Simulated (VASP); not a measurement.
# TeRh (P6_3/mmc) in VASP: further runs, part 2 of 2

VASP 6.6.1. The steps go on from the part before.

**4. Single point, r2SCAN**

This run uses another cell than the first one, of 19.99 Å³/atom.

The input, POSCAR:

```
TeRh
1.0
    4.0238901008      0.0000000000      0.0000000000
   -2.0119450504      3.4847910493      0.0000000000
    0.0000000000      0.0000000000      5.7029458900
Te Rh
2 2
Direct
    0.3333333333      0.6666666667      0.2500000000
    0.6666666667      0.3333333333      0.7500000000
    0.0000000000      0.0000000000      0.0000000000
    0.0000000000      0.0000000000      0.5000000000
```

The input, INCAR.step1:

```
SYSTEM = TeRh
PREC = Accurate
ENCUT = 520
ISMEAR = -1
SIGMA = 0.1
LREAL = .FALSE.
LASPH = .TRUE.
NELM = 80
NBANDS = 29
GGA = PE
ALGO = Normal
EDIFF = 1E-4
LWAVE = .TRUE.
LCHARG = .FALSE.
```

The input, INCAR.step2:

```
SYSTEM = TeRh
PREC = Accurate
ENCUT = 520
EDIFF = 1E-7
ISMEAR = -1
SIGMA = 0.1
LREAL = .FALSE.
LASPH = .TRUE.
NELM = 80
ALGO = Normal
ISIF = 2
LWAVE = .FALSE.
LCHARG = .FALSE.
METAGGA = R2SCAN
LMIXTAU = .TRUE.
NBANDS = 29
ISTART = 1
```

The input, KPOINTS:

```
regular mesh
0
G
  10 10 6
  0 0 0
```

Potentials or basis: VASP PAW PBE potentials, release 64 (Te, Rh_pv).

Command:

```
$ cat potpaw_PBE.64/Te/POTCAR potpaw_PBE.64/Rh_pv/POTCAR > POTCAR
$ cp INCAR.step1 INCAR
$ mpirun -np 1 vasp_std > vasp.out
$ cp INCAR.step2 INCAR
$ mpirun -np 1 vasp_std > vasp.out
```

OUTCAR:

```text
SYSTEM = TeRh
   PREC = Accurate
   ENCUT = 520
   EDIFF = 1E-7
   ISMEAR = -1
   LREAL = .FALSE.
   LASPH = .TRUE.
   NELM = 80
   ISIF = 2
   METAGGA = R2SCAN
   ISTART = 1

 ion  position               nearest neighbor table
   1  0.333  0.667  0.250-   3 2.73   4 2.73   3 2.73   4 2.73   3 2.73   4 2.73   2 3.68   2 3.68
                             2 3.68   2 3.68   2 3.68   2 3.68
   2  0.667  0.333  0.750-   3 2.73   4 2.73   3 2.73   4 2.73   3 2.73   4 2.73   1 3.68   1 3.68
                             1 3.68   1 3.68   1 3.68   1 3.68
   3  0.000  0.000  0.000-   1 2.73   2 2.73   1 2.73   2 2.73   2 2.73   1 2.73   4 2.85   4 2.85

   4  0.000  0.000  0.500-   1 2.73   2 2.73   1 2.73   2 2.73   2 2.73   1 2.73   3 2.85   3 2.85

  LATTYP: Found a hexagonal cell.
 ALAT       =     4.0238901008
 C/A-ratio  =     1.4172717811

  Lattice vectors:

 A1 = (   4.0238901008,   0.0000000000,   0.0000000000)
 A2 = (  -2.0119450504,   3.4847910493,   0.0000000000)
 A3 = (   0.0000000000,   0.0000000000,   5.7029458900)

Analysis of symmetry for initial positions (statically):
=====================================================================
[... 179 lines left out ...]

 val. band max:       10.0940505715   @ k =   0.5000   0.0000   0.1667
 cond. band min:      10.1264411633   @ k =   0.2000   0.2000   0.3333
 fundamental gap:      0.0323905918
 Fermi energy:        10.1118681439

 k-point     1 :       0.0000    0.0000    0.0000
  band No.  band energies     occupation
      1     -37.7757      2.00000
      2     -37.5977      2.00000
      3     -37.5977      2.00000
      4     -37.5728      2.00000
      5     -37.5728      2.00000
      6     -37.5360      2.00000
[... 757 lines left out ...]
     28      17.9022      0.00000
     29      19.0894      0.00000

 [... further k-points ...]

------------------------ aborting loop because EDIFF is reached ----------------------------------------

  FORCE on cell =-STRESS in cart. coord.  units (eV):
  Direction    XX          YY          ZZ          XY          YZ          ZX
  --------------------------------------------------------------------------------------
  -------------------------------------------------------------------------------------
  Total        0.0779008      0.0779008      0.0398370      0.0000000      0.0000000      0.0000000
  in kB        1.5607385      1.5607385      0.7981335      0.0000000      0.0000000      0.0000000
  external PRESSURE =       1.3065369 kB  Pullay stress =       0.0000000 kB

 VOLUME and BASIS-vectors are now :
 -----------------------------------------------------------------------------
  energy-cutoff  :      520.00
  volume of cell :       79.97
      direct lattice vectors                 reciprocal lattice vectors
     4.023890101  0.000000000  0.000000000     0.248515734  0.143480626  0.000000000
    -2.011945050  3.484791049  0.000000000     0.000000000  0.286961251  0.000000000
     0.000000000  0.000000000  5.702945890     0.000000000  0.000000000  0.175347973

 POSITION                                       TOTAL-FORCE (eV/Angst)
 -----------------------------------------------------------------------------------
     -0.00000      2.32319      1.42574        -0.000000      0.000000      0.000000
      2.01195      1.16160      4.27721         0.000000     -0.000000      0.000000
      0.00000      0.00000      0.00000        -0.000000      0.000000      0.000000
      0.00000      0.00000      2.85147        -0.000000      0.000000      0.000000
 -----------------------------------------------------------------------------------
    total drift:                               -0.000000      0.000000      0.000000

  FREE ENERGIE OF THE ION-ELECTRON SYSTEM (eV)
  ---------------------------------------------------
  free  energy   TOTEN  =      -100.5411781702 eV

  energy  without entropy=     -100.4648203095  energy(sigma->0) =     -100.50299924
```

Run time: 3.7 min. Hardware: 1 thread of Intel Xeon 6975P-C (Granite Rapids), shared host; peak memory 0.26 GiB.

Results:

```
Free energy            : -100.5412 eV
Pressure               : 0.1 GPa
Band gap on the k mesh : zero (bands 21 and 22 overlap by 2.70 eV)
```

Stress tensor (GPa, compression positive):
```
0.16 0.00 0.00
0.00 0.16 0.00
0.00 0.00 0.08
```

Levels at points of the mesh, in eV from the Fermi level:
| k point | band 17 | band 18 | band 19 | band 20 | band 21 | band 22 | band 23 | band 24 | band 25 | band 26 |
| --- | --- | --- | --- | --- | --- | --- | --- | --- | --- | --- |
| (0.00, 0.00, 0.00) | -1.39 | -1.39 | -1.13 | -1.13 | 0.32 | 0.82 | 2.92 | 3.07 | 3.07 | 5.02 |
| (0.50, 0.00, 0.00) | -2.33 | -2.05 | -1.71 | -1.38 | -1.37 | -0.27 | 1.97 | 3.28 | 4.52 | 5.08 |
| (0.00, 0.00, 0.50) | -2.59 | -2.59 | -1.36 | -1.36 | 1.68 | 1.68 | 1.68 | 1.68 | 5.35 | 5.35 |
| (0.50, 0.00, 0.50) | -2.08 | -2.08 | -1.92 | -1.92 | 0.26 | 0.26 | 1.54 | 1.54 | 3.87 | 3.87 |

Caveat: the PAW data sets were made with another functional, which shifts forces and pressure a little; spin-orbit coupling is left out, which moves the levels of the heavy elements.

**5. Summary**

```csv
cell,gap on the mesh (eV),pressure (GPa)
"a = 3.970, b = 3.970, c = 5.626 Å, angles 90.0, 90.0, 120.0°, 4 atoms",none,6.2
"a = 3.997, b = 3.997, c = 5.665 Å, angles 90.0, 90.0, 120.0°, 4 atoms",none,3.0
"a = 4.024, b = 4.024, c = 5.703 Å, angles 90.0, 90.0, 120.0°, 4 atoms",none,0.1
```

Alike in all rows: task single point; level r2SCAN; potentials or basis VASP PAW PBE potentials, release 64 (Te, Rh_pv); no spin polarisation; k mesh 10 × 10 × 6; cutoff (eV) 520; smearing fermi-dirac 0.1 eV.

Caveats: the PAW data sets were made with another functional, which shifts forces and pressure a little; spin-orbit coupling is left out, which moves the levels of the heavy elements; the cell stands under pressure (at least some runs).

Total energies depend on the potentials used, so only differences within one code and one set of settings carry meaning.

The gap in the log of VASP goes by the Fermi energy; the results here count the filled bands.